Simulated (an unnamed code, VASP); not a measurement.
# Cross-check of CaF2 (Fluorite) between VASP and the unnamed code

Wanted: the spread between two codes on one cell, functional and k mesh.

Program: the unnamed code. Level of theory: plane waves, with VASP 6.6.1 beside it; zone-centre phonons at r2SCAN and zone-centre phonons at r2SCAN with rVV10. Results are calculated unless marked as measured.

## 1. Set-up

Symmetry: Fm-3m, No. 225, cubic system. The conventional cell has a = 5.451 Å, b = 5.451 Å, c = 5.451 Å, α = 90.00°, β = 90.00°, γ = 90.00°. Ca has 8 F at 2.36 Å nearest. Nearest to F lie 4 Ca at 2.36 Å. Farther neighbours and most contacts between anions are not listed.

## 2. The unnamed code: zone-centre phonons, r2SCAN

The unnamed code runs on its default PAW (the set named soft_2) files.

Second derivatives magnify differences that forces hide, and they need a tight electronic threshold.

Contents of input.yaml:

```yaml
crystal:
  lattice:
    - [0.0, 2.7256848952, 2.7256848952]
    - [2.7256848952, 0.0, 2.7256848952]
    - [2.7256848952, 2.7256848952, 0.0]
  atoms:
    - { symbol: Ca, position: [0.0, 0.0, 0.0] }
    - { symbol: F, position: [0.75, 0.75, 0.75] }
    - { symbol: F, position: [0.25, 0.25, 0.25] }
hamiltonian:
  xc: r2scan
  pseudopotentials: { kind: paw }
kpoints:
  mp_grid: { grid: [8, 8, 8] }
scf:
  occupations: { method: gaussian, width: 0.03 }
phonons:
  method: dfpt
  qpoints: [[0, 0, 0]]
```

Started as:

```console
$ dft run input.yaml --threads 4 --pin off --max-ram 9216MiB --backend cpu --events-out ev --progress --plain --runs-dir out
```

Numbers of over 12 decimals in the logs are rounded to 6 here.

Output:

```text
Engine: dft, x86_64-unknown-linux-gnu
Pseudopotentials: kind: paw
Pseudopotential: Ca, paw, valence charge 10, recommended cutoff 500 eV (meta_gga), Ca.paw
Pseudopotential: F, paw, valence charge 7, recommended cutoff 500 eV (meta_gga), F.paw
Functional definition: r2SCAN
  parameter k0 = 0.174
  parameter k1 = 0.065
  parameter a1 = 4.9479
  exchange = r2scan_x(k0 = k0, k1 = k1, a1 = a1)
  correlation = r2scan_c
Crystal: 3 atoms, lattice volume = 40.500 Å³
Basis set: ecut = 500 eV, 965 PW (Γ), exchange–correlation on 240×240×240 points (512 copies of the dense FFT grid, shifted against one another)
Bands: 16, of which v1, the nominal top of the filled ones, is band 12 counted from 1 (11 counted from 0)
Symmetry: 48 space group operations
k-points: 95 of 512 (irreducible under 4 space group operations, time reversal used)
Non-local potential: Ca, projectors of the file, l = 0: 3, l = 1: 2, l = 2: 2
Non-local potential: F, projectors of the file, l = 0: 2, l = 1: 2, l = 2: 1
PAW form: soft (Blöchl's): semilocal exchange-correlation on the pseudo side does not see the compensation charge
PAW frozen core: Ca, regenerated for the run's functional (the file was generated under x = pbe(κ = 0.804, μ = 0.219515), c = pbe(β = 0.066725))
PAW frozen core: F, regenerated for the run's functional (the file was generated under x = pbe(κ = 0.804, μ = 0.219515), c = pbe(β = 0.066725))
PAW one-centre angular grid: Ca, 302 points (default); XC on 160 Gauss nodes
PAW one-centre angular grid: F, 302 points (default); XC on 160 Gauss nodes
Initial density: superposition of atomic densities (neutral atoms: chi_scale 0, normalization atom), corrected by the library's trained network
Initial wavefunctions: pseudopotential atomic-orbital guess
Functional: x = r2scan, c = r2scan; τ floored in thin density (d = 2e-4 eV/Å³)
SCF iter   1: F=—  HF=-3448.049154 eV  |F-HF|=—  |Δ(HF+E_count)|=         —  Δρ=1.02e-2  dr2=4.01e-2  dr2_τ=6.99e-2  ethr=1.77e-3  ⟨swp⟩=6.9  Hψ=9530  notcnv=0
preconditioner: auto → none  [insulator: Δε(μ)=8.277 eV  Ē_g=19.809 eV  σ=0.030 eV  W_gap=1.00  n_scr=14 (ndim 8)  ℏωp=27.4 eV  f_vac=0.116  D(μ)=0.00/eV (n_scr^D=0)  ε∞_Penn≈2.9]
SCF iter   2: F=—  HF=-3448.120420 eV  |F-HF|=—  |Δ(HF+E_count)|=   7.13e-2  Δρ=6.28e-3  dr2=5.17e-3  dr2_τ=1.52e-3  ethr=1.67e-4  ⟨swp⟩=3.0  Hψ=3959  notcnv=0
SCF iter   3: F=—  HF=-3448.119199 eV  |F-HF|=—  |Δ(HF+E_count)|=   1.22e-3  Δρ=1.80e-3  dr2=5.01e-4  dr2_τ=1.08e-4  ethr=2.16e-5  ⟨swp⟩=2.0  Hψ=2901  notcnv=0
SCF iter   4: F=—  HF=-3448.119149 eV  |F-HF|=—  |Δ(HF+E_count)|=   5.05e-5  Δρ=4.01e-4  dr2=1.74e-5  dr2_τ=7.23e-6  ethr=2.09e-6  ⟨swp⟩=2.0  Hψ=2261  notcnv=0
SCF iter   5: F=—  HF=-3448.119156 eV  |F-HF|=—  |Δ(HF+E_count)|=   7.12e-6  Δρ=3.57e-5  dr2=1.43e-7  dr2_τ=4.65e-8  ethr=7.24e-8  ⟨swp⟩=2.0  Hψ=2569  notcnv=0
SCF iter   6: F=—  HF=-3448.119156 eV  |F-HF|=—  |Δ(HF+E_count)|=   1.80e-7  Δρ=1.95e-6  dr2=4.94e-10  dr2_τ=1.25e-10  ethr=5.94e-10  ⟨swp⟩=2.9  Hψ=2555  notcnv=0
SCF iter   7: F=-3448.119156 eV  HF=-3448.119156 eV  |F-HF|=1.46e-11  |Δ(HF+E_count)|=  2.97e-10  Δρ=1.88e-7  dr2=9.70e-12  dr2_τ=1.98e-12  ethr=1.00e-12  ⟨swp⟩=4.1  Hψ=7606  notcnv=0
SCF 1 converged in 7 iterations: F = -3448.119156 eV  dr2 = 9.70e-12
  greatest PAW one-centre occupation: 0.995 electrons in one spin orbital (limit 2), on the Ca atom at site 0 (counted from 0), in its partial waves of l = 0
DFPT response loops at Γ: preconditioner auto → none (the input reference at scf.mixing.eps_inf says where Resta's filter doesn't serve); β = 0.50; Broyden in place of MSR1
SCF converged after 7 iterations
Free energy (F): -3448.119156 eV
Harris-Foulkes:  -3448.119156 eV  (|F-HF|=1.46e-11)
Internal energy: -3448.119156 eV  (E = F + TS)
E sigma→0 (E₀):  -3448.119156 eV
Fermi energy:    6.797833 eV
--- Per-component energies (eV) ---
  E_band       = -207.966487
  E_kinetic    = 696.840946
  E_local      = -1785.694643  (includes V_loc(G=0)·N_el)
  E_nonlocal   = 208.375396
  E_hartree    = 636.584737
  E_xc         = -297.443332
  E_vxc        = -429.429989  (∫ρ·V_xc dr)
  E_paw        = -1269.925560  (= ΣΔE_a)
  E_vpaw       = -200.145862  (= ΣTr[D̂ρ^β])
  E_aug_tail   = 0.002235  (compensation charges beyond the density's cutoff)
  E_vtau       = 28.915837  (kinetic-family band-sum trace: ∫τ·v_τ [+ j·A + Jᵃ·Aᵃ] dr)
  E_ewald      = -1636.575485
  E_core_change = -0.283448  (= ΣΔE_core)
  E_smearing   = -0.000000  (= −TS)
  E_closure    = 0.000000  (closes the sum)
  Σ components = -3448.119156   (vs F -3448.119156, Δ=0.00e0)
--- Band table (eV; the first three rows and the last of 95) ---
  k-point 0: bands = [... 8 lower, 0.6887, 2.5423, 2.5423, 2.5423, 10.7936, 12.8175, 12.8175, 15.0137]
  k-point 1: bands = [... 8 lower, 0.8153, 2.3673, 2.4716, 2.4716, 11.1893, 12.8461, 12.8461, 14.8606]
  k-point 2: bands = [... 8 lower, 1.1150, 1.9963, 2.2905, 2.2905, 12.0901, 12.9151, 12.9151, 14.6063]
  k-point 94: bands = [... 8 lower, 1.7555, 1.7555, 2.5335, 2.7079, 11.9037, 13.3874, 13.6989, 13.6989]
--- Phonons (Γ-DFPT): 2 representative perturbations + reference, on 95 of 512 k-points (Σ response iterations 12) ---
  k mesh reduced under 4 symmetry operations, with k and −k counted as one. Each operation leaves every solved perturbation unchanged. A smaller set is not considered because the functional reads the kinetic-energy density
  ASR residual: 1.753e-4 → 0.000e0 eV/Å²; symmetrization residual: 3.212e-6 eV/Å²
  ASR residual per site (eV/Å²): 1.64e-4 1.75e-4 1.75e-4
  Γ frequencies (cm⁻¹): 0.00 0.00 0.00 257.59 257.59 257.59 324.45 324.45 324.45
  non-analytic LO–TO correction: not included (Born effective charges unavailable; polar crystals: no LO–TO splitting at Γ)
--- Phonons (arbitrary-q DFPT): 1 explicit q-point ---
  q = [0, 0, 0] (of the zone-centre solve; hermiticity 1.32e-6, symmetrization 1.97e-11): -0.00 -0.00 0.00 257.59 257.59 257.59 324.45 324.45 324.45
  sum rule: each row above includes the acoustic sum rule's correction from the zone centre's row sums; it moved no ω² by more than (1.58 cm⁻¹)²
```

The job ended after 17 s (4 threads of Intel Xeon Platinum 8375C at 2.90GHz (Ice Lake), shared host; peak memory 3.2 GiB).

Reading the cycles: dr2 is the Hartree energy of the density residual (eV), the measure of convergence; HF is the Harris–Foulkes estimate of the energy, which meets the free energy F at convergence.

## 3. VASP: zone-centre phonons, r2SCAN

The same cell, functional, mesh and smearing now go to VASP, with its own data sets and cutoff.

Lines of VASP's logs that name or quote its potential files are left out.

Contents of INCAR:

```
SYSTEM = CaF2
PREC = Accurate
ENCUT = 520
EDIFF = 1E-08
NELM = 100
ISMEAR = 0
SIGMA = 0.03
LREAL = .FALSE.
ALGO = Normal
METAGGA = R2SCAN
LASPH = .TRUE.
NBANDS = 18
LORBIT = 11
LWAVE = .FALSE.
LCHARG = .FALSE.
KPAR = 2
IBRION = 6
NFREE = 2
POTIM = 0.015
NSW = 1
ISIF = 2
```

Contents of POSCAR:

```
CaF2
1.0
    0.0000000000      2.7256848952      2.7256848952
    2.7256848952      0.0000000000      2.7256848952
    2.7256848952      2.7256848952      0.0000000000
Ca F
1 2
Direct
    0.0000000000      0.0000000000      0.0000000000
    0.7500000000      0.7500000000      0.7500000000
    0.2500000000      0.2500000000      0.2500000000
```

Contents of KPOINTS:

```
Automatic mesh
0
Gamma
8 8 8
0 0 0
```

PAW data sets: Ca_sv and F (PBE family, release 64).

Started as:

```console
$ mpirun -np 2 vasp_std
```

Output:

```text
[banner, memory and clock lines left out]
running    2 mpi-ranks, on    1 nodes
 distrk:  each k-point on    1 cores,    2 groups
 distr:  one band on    1 cores,    1 groups

 POSCAR found type information on POSCAR CaF
 POSCAR found :  2 types and       3 ions
|                                                                             |
|               ----> ADVICE to this user running VASP <----                  |
|                                                                             |
|     You enforced a specific xc type in the INCAR file but a different       |
|     [... a line on the potential file left out ...]
|     I HOPE YOU KNOW WHAT YOU ARE DOING!                                     |
|                                                                             |

 LDA part: xc-table for (None), standard interpolation
 POSCAR, INCAR and KPOINTS ok, starting setup
 FFT: planning ... GRIDC
 FFT: planning ... GRID_SOFT
 FFT: planning ... GRID
 WAVECAR not read
 entering main loop
       N       E                     dE             d eps       ncg     rms          rms(c)
DAV:   1     0.204687364708E+03    0.20469E+03   -0.13886E+04  1044   0.139E+03
DAV:   2    -0.226949852446E+02   -0.22738E+03   -0.22147E+03  1262   0.370E+02
DAV:   3    -0.333573138443E+02   -0.10662E+02   -0.10632E+02  1188   0.853E+01
DAV:   4    -0.337618776926E+02   -0.40456E+00   -0.40401E+00  1744   0.129E+01
DAV:   5    -0.337652704615E+02   -0.33928E-02   -0.33921E-02  1238   0.134E+00    0.703E+00
DAV:   6    -0.259202294255E+02    0.78450E+01   -0.27519E+00  1392   0.157E+01    0.302E+00
DAV:   7    -0.259478539246E+02   -0.27624E-01   -0.10740E+00  1182   0.750E+00    0.204E+00
DAV:   8    -0.259851757893E+02   -0.37322E-01   -0.56468E-01  1076   0.614E+00    0.135E+00
DAV:   9    -0.259492215985E+02    0.35954E-01   -0.20588E-01  1108   0.347E+00    0.100E-01
DAV:  10    -0.259495064005E+02   -0.28480E-03   -0.53428E-03  1456   0.739E-01    0.129E-01
DAV:  11    -0.259494343846E+02    0.72016E-04   -0.24912E-03  1078   0.384E-01    0.457E-02
DAV:  12    -0.259493918360E+02    0.42549E-04   -0.20089E-04  1236   0.115E-01    0.536E-03
DAV:  13    -0.259493915624E+02    0.27355E-06   -0.13083E-05  1250   0.292E-02    0.460E-03
DAV:  14    -0.259493909554E+02    0.60697E-06   -0.13380E-06  1232   0.880E-03    0.851E-04
DAV:  15    -0.259493910288E+02   -0.73316E-07   -0.30173E-07  1210   0.388E-03    0.985E-04
DAV:  16    -0.259493910079E+02    0.20885E-07   -0.18048E-08   780   0.104E-03    0.569E-04
DAV:  17    -0.259493909749E+02    0.32950E-07   -0.27995E-08  1018   0.117E-03    0.386E-05
DAV:  18    -0.259493909846E+02   -0.96497E-08   -0.37520E-10   540   0.183E-04
   1 F= -.25949391E+02 E0= -.25949391E+02  d E =-.438554E-15
[...]
2 F= -.25948766E+02 E0= -.25948766E+02  d E =-.377291E-15
[...]
3 F= -.25948766E+02 E0= -.25948766E+02  d E =-.377402E-15
[...]
4 F= -.25948805E+02 E0= -.25948805E+02  d E =-.531617E-15
 Finite differences progress:
  Degree of freedom:   2/  2
  Displacement:        1/  2
  Total:               3/  4
 bond charge predicted
       N       E                     dE             d eps       ncg     rms          rms(c)
DAV:   1    -0.259489925998E+02   -0.18744E-03   -0.46479E+00  3420   0.161E+01    0.180E-01
DAV:   2    -0.259491056743E+02   -0.11307E-03   -0.58964E-02  3480   0.193E+00    0.105E-01
DAV:   3    -0.259488535706E+02    0.25210E-03   -0.11593E-03  5480   0.262E-01    0.506E-02
DAV:   4    -0.259487941279E+02    0.59443E-04   -0.38034E-04  3940   0.197E-01    0.120E-02
DAV:   5    -0.259488037757E+02   -0.96477E-05   -0.65441E-05  3534   0.581E-02    0.984E-03
DAV:   6    -0.259488040496E+02   -0.27394E-06   -0.11065E-06  4718   0.108E-02    0.309E-03
DAV:   7    -0.259488039396E+02    0.11002E-06   -0.54540E-07  3712   0.820E-03    0.463E-04
DAV:   8    -0.259488039582E+02   -0.18587E-07   -0.10918E-07  3532   0.254E-03    0.506E-04
DAV:   9    -0.259488039632E+02   -0.49999E-08   -0.33246E-09  2486   0.520E-04
   5 F= -.25948804E+02 E0= -.25948804E+02  d E =-.526489E-15
 Finite differences progress:
  Degree of freedom:   2/  2
  Displacement:        2/  2
  Total:               4/  4
```

OUTCAR, selected parts (step 3):

```text
ion  position               nearest neighbor table
   1  0.000  0.000  0.000-   2 2.36   2 2.36   2 2.36   3 2.36   3 2.36   3 2.36   3 2.36   2 2.36

  LATTYP: Found a face centered cubic cell.
 ALAT       =     5.4513697904

 Subroutine GETGRP returns: Found 48 space group operations
 (whereof 48 operations were pure point group operations)

The static configuration has the point symmetry O_h .

 Found     29 irreducible k-points:

   k-points           NKPTS =     29   k-points in BZ     NKDIM =     29   number of bands    NBANDS=     18

   dimension x,y,z NGX =    30 NGY =   30 NGZ =   30
   dimension x,y,z NGXF=    60 NGYF=   60 NGZF=   60

   ENCUT  =  520.0 eV  38.22 Ry    6.18 a.u.   7.17  7.17  7.17*2*pi/ulx,y,z

   NELECT =      24.0000    total number of electrons

 k-points in reciprocal lattice and weights: Automatic mesh
   0.00000000  0.00000000  0.00000000       0.002
   0.12500000  0.00000000  0.00000000       0.016
   0.25000000  0.00000000  0.00000000       0.016
   0.37500000  0.00000000  0.00000000       0.016
   0.50000000  0.00000000  0.00000000       0.008
   0.12500000  0.12500000  0.00000000       0.012
   0.25000000  0.12500000  0.00000000       0.047
   0.37500000  0.12500000  0.00000000       0.047
   0.50000000  0.12500000  0.00000000       0.047
[...]
-0.37500000  0.50000000  0.12500000       0.023
  -0.25000000  0.50000000  0.25000000       0.012

 average (electrostatic) potential at core
       1 -49.7070       2 -81.2494       3 -81.2493

 E-fermi :  -1.3559

 k-point     1 :       0.0000    0.0000    0.0000
  band No.  band energies     occupation
    ...
      8      -3.6265      2.00000
      9      -3.6182      2.00000
     10      -1.7713      2.00000
     11      -1.7677      2.00000
     12      -1.7652      2.00000
     13       6.4711      0.00000
     14       8.5166      0.00000
     15       8.5168      0.00000
     16      10.6731      0.00000
     17      10.6948      0.00000
    ...

 k-point     2 :       0.1250    0.0000    0.0000
  band No.  band energies     occupation
    ...
      8      -3.5551      2.00000
      9      -3.4943      2.00000
     10      -1.9444      2.00000
     11      -1.8385      2.00000
     12      -1.8360      2.00000
     13       6.8687      0.00000
     14       8.5433      0.00000
     15       8.5476      0.00000
     16      10.5259      0.00000
     17      10.6489      0.00000
    ...

 k-point     3 :       0.2500    0.0000    0.0000
  band No.  band energies     occupation
    ...
      8      -3.3743      2.00000
      9      -3.1959      2.00000
     10      -2.3135      2.00000
     11      -2.0178      2.00000
     12      -2.0157      2.00000
     13       7.7751      0.00000
     14       8.6082      0.00000
     15       8.6216      0.00000
     16      10.2706      0.00000
     17      10.5535      0.00000
    ...

  Total        0.0000413     -0.0011453     -0.0011453      0.0000000     -0.0462121      0.0000000
  in kB        0.0016322     -0.0453072     -0.0453072      0.0000000     -1.8281386      0.0000000
  external PRESSURE =      -0.0296607 kB  Pullay stress =       0.0000000 kB

  energy-cutoff  :      520.00
  volume of cell :       40.50
      direct lattice vectors                 reciprocal lattice vectors
     0.000000000  2.725684895  2.725684895    -0.183440133  0.183440133  0.183440133
     2.725684895  0.000000000  2.725684895     0.183440133 -0.183440133  0.183440133
     2.725684895  2.725684895  0.000000000     0.183440133  0.183440133 -0.183440133

 POSITION                                       TOTAL-FORCE (eV/Angst)
 -----------------------------------------------------------------------------------
      0.00000      0.00000      0.00000        -0.039282     -0.000000     -0.000000
      4.07353      4.08853      4.08853         0.077455      0.000000      0.000000
      1.36284      1.36284      1.36284        -0.038174      0.000000      0.000000
 -----------------------------------------------------------------------------------
    total drift:                                0.003278      0.000000      0.000000

  FREE ENERGIE OF THE ION-ELECTRON SYSTEM (eV)
  ---------------------------------------------------
  free  energy   TOTEN  =       -25.9488039632 eV

  energy  without entropy=      -25.9488039632  energy(sigma->0) =      -25.94880396

 Eigenvectors and eigenvalues of the dynamical matrix
 ----------------------------------------------------

   1 f  =    9.947922 THz    62.504636 2PiTHz  331.826955 cm-1    41.141281 meV
             X         Y         Z           dx          dy          dz
      0.000000  0.000000  0.000000     0.000000   -0.000000    0.000000
      4.088527  4.088527  4.088527     0.027962   -0.045398    0.705094
      1.362842  1.362842  1.362842    -0.027962    0.045398   -0.705094

   2 f  =    9.947922 THz    62.504636 2PiTHz  331.826955 cm-1    41.141281 meV
             X         Y         Z           dx          dy          dz
      0.000000  0.000000  0.000000     0.000000   -0.000000    0.000000
      4.088527  4.088527  4.088527    -0.403965   -0.579963   -0.021321
      1.362842  1.362842  1.362842     0.403965    0.579963    0.021321

   3 f  =    9.947922 THz    62.504636 2PiTHz  331.826955 cm-1    41.141281 meV
             X         Y         Z           dx          dy          dz
      0.000000  0.000000  0.000000     0.000000    0.000000    0.000000
      4.088527  4.088527  4.088527    -0.579681    0.401972    0.048870
      1.362842  1.362842  1.362842     0.579681   -0.401972   -0.048870

   4 f  =    8.160008 THz    51.270842 2PiTHz  272.188565 cm-1    33.747066 meV
             X         Y         Z           dx          dy          dz
      0.000000  0.000000  0.000000     0.089011   -0.697113    0.027027
      4.088527  4.088527  4.088527    -0.063621    0.498266   -0.019318
      1.362842  1.362842  1.362842    -0.063621    0.498266   -0.019318

   5 f  =    8.160008 THz    51.270842 2PiTHz  272.188565 cm-1    33.747066 meV
             X         Y         Z           dx          dy          dz
      0.000000  0.000000  0.000000     0.037763   -0.022391   -0.701920
      4.088527  4.088527  4.088527    -0.026991    0.016004    0.501703
      1.362842  1.362842  1.362842    -0.026991    0.016004    0.501703

   6 f  =    8.160008 THz    51.270842 2PiTHz  272.188565 cm-1    33.747066 meV
             X         Y         Z           dx          dy          dz
      0.000000  0.000000  0.000000    -0.696614   -0.090289   -0.034597
      4.088527  4.088527  4.088527     0.497910    0.064535    0.024729
      1.362842  1.362842  1.362842     0.497910    0.064535    0.024729

   7 f/i=    0.064910 THz     0.407843 2PiTHz    2.165174 cm-1     0.268447 meV
             X         Y         Z           dx          dy          dz
      0.000000  0.000000  0.000000    -0.708887   -0.046035   -0.027210
      4.088527  4.088527  4.088527    -0.495894   -0.032203   -0.019034
      1.362842  1.362842  1.362842    -0.495894   -0.032203   -0.019034

   8 f/i=    0.064910 THz     0.407843 2PiTHz    2.165174 cm-1     0.268447 meV
             X         Y         Z           dx          dy          dz
      0.000000  0.000000  0.000000     0.027536   -0.004151   -0.710356
      4.088527  4.088527  4.088527     0.019262   -0.002904   -0.496921
      1.362842  1.362842  1.362842     0.019262   -0.002904   -0.496921

   9 f/i=    0.064910 THz     0.407843 2PiTHz    2.165174 cm-1     0.268447 meV
             X         Y         Z           dx          dy          dz
      0.000000  0.000000  0.000000     0.045841   -0.709397    0.005922
      4.088527  4.088527  4.088527     0.032067   -0.496250    0.004143
      1.362842  1.362842  1.362842     0.032067   -0.496250    0.004143

 ELASTIC MODULI CONTR FROM IONIC RELAXATION (kBar)
 Direction    XX          YY          ZZ          XY          YZ          ZX
 --------------------------------------------------------------------------------
 XX          -0.0000      0.0000     -0.0000      0.0000      0.0000     -0.0000
 YY           0.0000     -0.0000      0.0000      0.0000      0.0000      0.0000
 ZZ          -0.0000      0.0000     -0.0000      0.0000      0.0000     -0.0000
 XY           0.0000      0.0000      0.0000    -97.6069     -0.0000      0.0000
 YZ           0.0000      0.0000      0.0000     -0.0000    -97.6069      0.0000
 ZX          -0.0000      0.0000     -0.0000      0.0000      0.0000    -97.6069
 --------------------------------------------------------------------------------

 total charge
# of ion       s       p       d       tot
------------------------------------------
    1        2.017   5.871   0.199   8.088
    2        1.737   4.418   0.000   6.155
    3        1.737   4.418   0.000   6.155
--------------------------------------------------
tot          5.492  14.707   0.199  20.397

[... 3 further parts left out ...]
```

(Part 1 of 2 ends here.)

[Lines on the potential files, build, host, timing and source positions are cut from VASP's logs without a mark.]

[Logs are printed without paths, hosts, clocks, repeated set-up lines and the standing remarks that a program may print on its own settings, such as how far it seeks lower states.]

[Hosts, paths, dates, database ids (printed as entryN), source tags and the programs' standing remarks are cut or masked in the printed files.]
